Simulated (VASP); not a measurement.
# CaHI (P4/nmm) in VASP: single point with PBEsol

Aim: the single point of CaHI with PBEsol.

All numbers are computed with VASP 6.6.1; they aren't measurements. Logs are shortened: lines on timing, memory, paths and dates and some standing lists are left out, and cuts for length are marked.

### 1 The cell of the first run

Symmetry: P4/nmm, No. 129, tetragonal system. Conventional cell: a = 4.071 Å, b = 4.071 Å, c = 8.941 Å, α = 90.00°, β = 90.00°, γ = 90.00°. Ca (site symmetry 4mm) has 4 H at 2.49 Å and 4 I at 3.23 Å within 3.3 Å. Within 3.3 Å of H (site symmetry -4m2) lie 4 Ca at 2.49 Å and 4 H at 2.88 Å. Within 4.4 Å of I (site symmetry 4mm) lie 5 Ca at 3.23 to 4.34 Å and 4 H at 3.55 Å and 8 I at 4.07 to 4.25 Å.

### 2 Single point, PBEsol

INCAR reads:

```
SYSTEM = CaHI
PREC = Accurate ; ENCUT = 520
EDIFF = 1E-6 ; ISMEAR = 1
SIGMA = 0.05 ; LREAL = .FALSE.
LASPH = .TRUE. ; NELM = 80
ALGO = Normal ; ISIF = 2
LWAVE = .FALSE. ; LCHARG = .FALSE.
GGA = PS ; NBANDS = 27
```

KPOINTS reads:

```
Automatic mesh
0
G
  6 6 2
  0 0 0
```

POSCAR reads:

```
CaHI
1.0
    4.0710000000      0.0000000000      0.0000000000
    0.0000000000      4.0710000000      0.0000000000
    0.0000000000      0.0000000000      8.9410000000
Ca H I
2 2 2
Direct
    0.0000000000      0.5000000000      0.1600000000
    0.5000000000      0.0000000000      0.8400000000
    0.0000000000      0.0000000000      0.0000000000
    0.5000000000      0.5000000000      0.0000000000
    0.0000000000      0.5000000000      0.6750000000
    0.5000000000      0.0000000000      0.3250000000
```

Potentials or basis: VASP PAW PBE potentials, release 64 (Ca_sv, H, I).

Command:

```console
$ cat potpaw_PBE.64/Ca_sv/POTCAR potpaw_PBE.64/H/POTCAR potpaw_PBE.64/I/POTCAR > POTCAR
$ mpirun -np 1 vasp_std > vasp.out
```

OUTCAR:

```text
SYSTEM = CaHI
   PREC = Accurate
   ENCUT = 520
   EDIFF = 1E-6
   ISMEAR = 1
   LREAL = .FALSE.
   LASPH = .TRUE.
   NELM = 80
   ISIF = 2
   GGA = PS

 ion  position               nearest neighbor table
   1  0.000  0.500  0.160-   6 3.23   6 3.23   6 3.23   6 3.23
   2  0.500  0.000  0.840-   5 3.23   5 3.23   5 3.23   5 3.23
   3  0.000  0.000  0.000-
   4  0.500  0.500  0.000-
   5  0.000  0.500  0.675-   2 3.23   2 3.23   2 3.23   2 3.23
   6  0.500  0.000  0.325-   1 3.23   1 3.23   1 3.23   1 3.23

  LATTYP: Found a simple tetragonal cell.
 ALAT       =     4.0710000000
 C/A-ratio  =     2.1962662736

  Lattice vectors:

 A1 = (   4.0710000000,   0.0000000000,   0.0000000000)
 A2 = (   0.0000000000,   4.0710000000,   0.0000000000)
 A3 = (   0.0000000000,   0.0000000000,   8.9410000000)

Analysis of symmetry for initial positions (statically):
=====================================================================
 Subroutine PRICEL returns:
 Original cell was already a primitive cell.

 Routine SETGRP: Setting up the symmetry group for a
 simple tetragonal supercell.

 Subroutine GETGRP returns: Found 16 space group operations
 (whereof  8 operations were pure point group operations)
 out of a pool of 16 trial point group operations.

The static configuration has the point symmetry D_2d.
 The point group associated with its full space group is D_4h.

Analysis of symmetry for dynamics (positions and initial velocities):
=====================================================================
 Subroutine PRICEL returns:
 Original cell was already a primitive cell.

 Routine SETGRP: Setting up the symmetry group for a
 simple tetragonal supercell.

 Subroutine GETGRP returns: Found 16 space group operations
 (whereof  8 operations were pure point group operations)
 out of a pool of 16 trial point group operations.

The dynamic configuration has the point symmetry D_2d.
 The point group associated with its full space group is D_4h.

 Subroutine INISYM returns: Found 16 space group operations
 (whereof  8 operations are pure point group operations),
 and found     1 'primitive' translations

----------------------------------------------------------------------------------------

                                     Primitive cell

  volume of cell :     148.1796

  direct lattice vectors                    reciprocal lattice vectors
     4.071000000  0.000000000  0.000000000     0.245639892  0.000000000  0.000000000
     0.000000000  4.071000000  0.000000000     0.000000000  0.245639892  0.000000000
     0.000000000  0.000000000  8.941000000     0.000000000  0.000000000  0.111844313

  length of vectors
     4.071000000  4.071000000  8.941000000     0.245639892  0.245639892  0.111844313

  position of ions in fractional coordinates (direct lattice)
     0.000000000  0.500000000  0.160000000
     0.500000000  0.000000000  0.840000000
     0.000000000  0.000000000  0.000000000
     0.500000000  0.500000000  0.000000000
     0.000000000  0.500000000  0.675000000
     0.500000000  0.000000000  0.325000000

  ion indices of the primitive-cell ions
   primitive index   ion index
                 1           1
                 2           2
                 3           3
                 4           4
                 5           5
                 6           6

----------------------------------------------------------------------------------------

 KPOINTS: Automatic mesh

Automatic generation of k-mesh.
 Grid dimensions read from file:
 generate k-points for:    6    6    2

 Generating k-lattice:

  Cartesian coordinates                     Fractional coordinates (reciprocal lattice)
     0.040939982  0.000000000  0.000000000     0.166666667  0.000000000  0.000000000
     0.000000000  0.040939982  0.000000000     0.000000000  0.166666667  0.000000000
     0.000000000  0.000000000  0.055922156     0.000000000  0.000000000  0.500000000

  Length of vectors
     0.040939982  0.040939982  0.055922156

  Shift w.r.t. Gamma in fractional coordinates (k-lattice)
     0.000000000  0.000000000  0.000000000

 Subroutine IBZKPT returns following result:
 ===========================================

 Found     20 irreducible k-points:

 Following reciprocal coordinates:
            Coordinates               Weight
  0.000000  0.000000  0.000000      1.000000
  0.166667  0.000000  0.000000      4.000000
  0.333333  0.000000  0.000000      4.000000
  0.500000  0.000000  0.000000      2.000000
  0.166667  0.166667  0.000000      4.000000
  0.333333  0.166667  0.000000      8.000000
[... 12 lines left out ...]
  0.500000  0.333333  0.500000      4.000000
  0.500000  0.500000  0.500000      1.000000
   k-points           NKPTS =     20   k-points in BZ     NKDIM =     20   number of bands    NBANDS=     27
   number of dos      NEDOS =    301   number of ions     NIONS =      6
   total plane-waves  NPLWV =  63000
   dimension x,y,z NGX =    30 NGY =   30 NGZ =   70
   dimension x,y,z NGXF=    60 NGYF=   60 NGZF=  140
   ions per type =               2   2   2
   NGX,Y,Z   is equivalent  to a cutoff of  12.25, 12.25, 13.02 a.u.
   NGXF,Y,Z  is equivalent  to a cutoff of  24.50, 24.50, 26.03 a.u.
 SYSTEM =  CaHI
   PREC   = accura    normal or accurate (medium, high low for compatibility)
   ISTART =      0    job   : 0-new  1-cont  2-samecut
   ICHARG =      2    charge: 1-file 2-atom 10-const
   ISPIN  =      1    spin polarized calculation?
   LNONCOLLINEAR =      F non collinear calculations
   LSORBIT =      F    spin-orbit coupling
   LASPH  =      T    aspherical Exc in radial PAW
   ENCUT  =  520.0 eV  38.22 Ry    6.18 a.u.   7.57  7.57 16.62*2*pi/ulx,y,z
   NELM   =     80;   NELMIN=  2; NELMDL= -5     # of ELM steps
   EDIFF  = 0.1E-05   stopping-criterion for ELM
   LREAL  =      F    real-space projection
   EDIFFG = 0.1E-04   stopping-criterion for IOM
   NSW    =      0    number of steps for IOM
   IBRION =     -1    ionic relax: 0-MD 1-quasi-New 2-CG
   NFREE  =      0    steps in history (QN), initial steepest desc. (CG)
   ISIF   =      2    stress and relaxation
   ISYM   =      2    0-nonsym 1-usesym 2-fastsym
   POTIM  = 0.5000    time-step for ionic-motion
   TEBEG  =    0.0;   TEEND  =   0.0 temperature during run
   PSTRESS=    0.0 pullay stress
   NELECT =      36.0000    total number of electrons
   NUPDOWN=      -1.0000    fix difference up-down
   EMIN   =  10.00;   EMAX   =-10.00  energy-range for DOS
   EFERMI =   0.00;   METHOD = LEGACY
   ISMEAR =     1;   SIGMA  =   0.05  broadening in eV -4-tet -1-fermi 0-gaus
   EFERMI_NEDOS =   21; number of points for ismear=-14 and -15
   IALGO  =     38    algorithm
   IMIX   =      4    mixing-type and parameters
     AMIX     =   0.40;   BMIX     =  1.00
     AMIX_MAG =   1.60;   BMIX_MAG =  1.00
  volume/ion in A,a.u.               =      24.70       166.66
  Fermi-wavevector in a.u.,A,eV,Ry     =   1.021518  1.930390 14.197680  1.043500
  Thomas-Fermi vector in A             =   2.155148
   LORBIT       =      0    0 simple, 1 ext, 2 COOP (PROOUT), +10 PAW based schemes
   GGA     = PS    functional components
   LHFCALC =     F    Hartree Fock is set to
   AEXX    =    0.0000 exact exchange contribution
   IVDW    =     0    specifies the selected vdW correction
   LEPSILON=     F    determine dielectric tensor
   LRPA    =     F    only Hartree local field effects (RPA)
 non-spin polarized calculation
 Methfessel and Paxton  Order N= 1 SIGMA  =   0.05
  energy-cutoff  :      520.00
  volume of cell :      148.18
 maximum number of plane-waves:      4028
   NGX = 15   NGY = 15   NGZ = 33

 number of electron      36.0000003 magnetization

 Free energy of the ion-electron system (eV)
  ---------------------------------------------------
  ext. energy  EPLUGINS =         0.00000000
  ---------------------------------------------------
  free energy    TOTEN  =       -20.96417132 eV

  energy without entropy =      -20.96484728  energy(sigma->0) =      -20.96439664

 E-fermi :   1.9211     XC(G=0):  -8.6855

 val. band max:        1.9078889398   @ k =   0.0000   0.0000   0.5000
 cond. band min:       5.1286761750   @ k =   0.0000   0.0000   0.5000
 fundamental gap:      3.2207872352
 Fermi energy:         1.9210732142

 k-point     1 :       0.0000    0.0000    0.0000
  band No.  band energies     occupation
      1     -37.5611      2.00000
      2     -37.5553      2.00000
      3     -18.6931      2.00000
      4     -18.6423      2.00000
      5     -18.6095      2.00000
      6     -18.6095      2.00000
[... 19 lines left out ...]
     26       7.2395      0.00000
     27       7.5289      0.00000

 k-point     2 :       0.1667    0.0000    0.0000
  band No.  band energies     occupation
      1     -37.5600      2.00000
      2     -37.5549      2.00000
      3     -18.6882      2.00000
      4     -18.6499      2.00000
      5     -18.6181      2.00000
      6     -18.6081      2.00000
[... 19 lines left out ...]
     26       7.5425      0.00000
     27       7.8601      0.00000

 k-point     3 :       0.3333    0.0000    0.0000
  band No.  band energies     occupation
      1     -37.5574      2.00000
      2     -37.5544      2.00000
      3     -18.6811      2.00000
      4     -18.6723      2.00000
      5     -18.6375      2.00000
      6     -18.6296      2.00000
[... 19 lines left out ...]
     26       7.4951      0.00000
     27       8.0162      0.00000

 k-point     4 :       0.5000    0.0000    0.0000
  band No.  band energies     occupation
      1     -37.5551      2.00000
      2     -37.5551      2.00000
      3     -18.6846      2.00000
      4     -18.6846      2.00000
      5     -18.6396      2.00000
      6     -18.6396      2.00000
[... 19 lines left out ...]
     26       7.7092      0.00000
     27       8.0282      0.00000
[... 396 lines left out ...]
      4     -18.6561      2.00000
      5     -18.6549      2.00000
      6     -18.6436      2.00000
[... 19 lines left out ...]
     26       8.0386      0.00000
     27       8.1295      0.00000

 k-point    19 :       0.5000    0.3333    0.5000
  band No.  band energies     occupation
      1     -37.5529      2.00000
      2     -37.5529      2.00000
      3     -18.6699      2.00000
      4     -18.6699      2.00000
      5     -18.6478      2.00000
      6     -18.6478      2.00000
[... 19 lines left out ...]
     26       8.1039      0.00000
     27       8.1493      0.00000

 k-point    20 :       0.5000    0.5000    0.5000
  band No.  band energies     occupation
      1     -37.5521      2.00000
      2     -37.5521      2.00000
      3     -18.6700      2.00000
      4     -18.6700      2.00000
      5     -18.6493      2.00000
      6     -18.6493      2.00000
[... 19 lines left out ...]
     26       8.2166      0.00000
     27       8.2241      0.00000

------------------------ aborting loop because EDIFF is reached ----------------------------------------

  FORCE on cell =-STRESS in cart. coord.  units (eV):
  Direction    XX          YY          ZZ          XY          YZ          ZX
  --------------------------------------------------------------------------------------
  -------------------------------------------------------------------------------------
  Total       -2.4031544     -2.4031544     -2.7364095      0.0000000      0.0000000      0.0000000
  in kB      -25.9838774    -25.9838774    -29.5871663      0.0000000      0.0000000      0.0000000
  external PRESSURE =     -27.1849737 kB  Pullay stress =       0.0000000 kB

 VOLUME and BASIS-vectors are now :
 -----------------------------------------------------------------------------
  energy-cutoff  :      520.00
  volume of cell :      148.18
      direct lattice vectors                 reciprocal lattice vectors
     4.071000000  0.000000000  0.000000000     0.245639892  0.000000000  0.000000000
     0.000000000  4.071000000  0.000000000     0.000000000  0.245639892  0.000000000
     0.000000000  0.000000000  8.941000000     0.000000000  0.000000000  0.111844313

 POSITION                                       TOTAL-FORCE (eV/Angst)
 -----------------------------------------------------------------------------------
      0.00000      2.03550      1.43056         0.000000      0.000000     -0.866465
      2.03550      0.00000      7.51044        -0.000000      0.000000      0.866465
      0.00000      0.00000      0.00000        -0.000000      0.000000      0.000000
      2.03550      2.03550      0.00000        -0.000000     -0.000000      0.000000
      0.00000      2.03550      6.03517        -0.000000      0.000000      0.035526
      2.03550      0.00000      2.90583         0.000000     -0.000000     -0.035526
 -----------------------------------------------------------------------------------
    total drift:                                0.000000      0.000000      0.000000

  FREE ENERGIE OF THE ION-ELECTRON SYSTEM (eV)
  ---------------------------------------------------
  free  energy   TOTEN  =       -20.9641713160 eV

  energy  without entropy=      -20.9648472799  energy(sigma->0) =      -20.96439664
```

Wall time 2.1 min (1 thread of Intel Xeon 8259CL, shared host); peak memory 0.28 GiB.

Results:

| Item | Value |
| --- | --- |
| Free energy | -20.9642 eV |
| Pressure | -2.7 GPa |
| Largest force | 0.866 eV/Å |
| Band gap on the k mesh | 3.22 eV |

Forces on the atoms (eV/Å):
```
Ca   0.000  0.000 -0.866
Ca   0.000  0.000  0.866
H    0.000  0.000  0.000
H    0.000  0.000  0.000
I    0.000  0.000  0.036
I    0.000  0.000 -0.036
```

Stress tensor (GPa, compression positive):
```
-2.60  0.00  0.00
 0.00 -2.60  0.00
 0.00  0.00 -2.96
```

Levels at points of the mesh, in eV from the valence-band top:
```
           k point  band 14  band 15  band 16  band 17  band 18  band 19  band 20  band 21  band 22  band 23
(0.00, 0.00, 0.00)    -0.88    -0.88    -0.53    -0.53    -0.03     3.30     3.89     4.80     4.80     4.92
(0.50, 0.00, 0.00)    -2.01    -0.59    -0.59    -0.31    -0.31     3.71     3.71     4.76     4.76     4.97
(0.50, 0.50, 0.00)    -2.24    -1.33    -1.33    -1.01    -1.01     3.23     3.23     5.60     5.60     5.84
(0.00, 0.00, 0.50)    -0.89    -0.51    -0.51    -0.03     0.00     3.22     3.92     4.29     4.77     4.80
(0.50, 0.00, 0.50)    -1.51    -0.82    -0.82    -0.59    -0.59     4.07     4.07     4.88     4.88     5.10
(0.50, 0.50, 0.50)    -2.30    -1.37    -1.37    -0.96    -0.96     3.97     3.97     4.49     4.49     5.72
```

Caveat: the PAW data sets were made with another functional, which shifts forces and pressure a little; spin-orbit coupling is left out, which moves the levels of the heavy elements. A k mesh can miss the band edges.
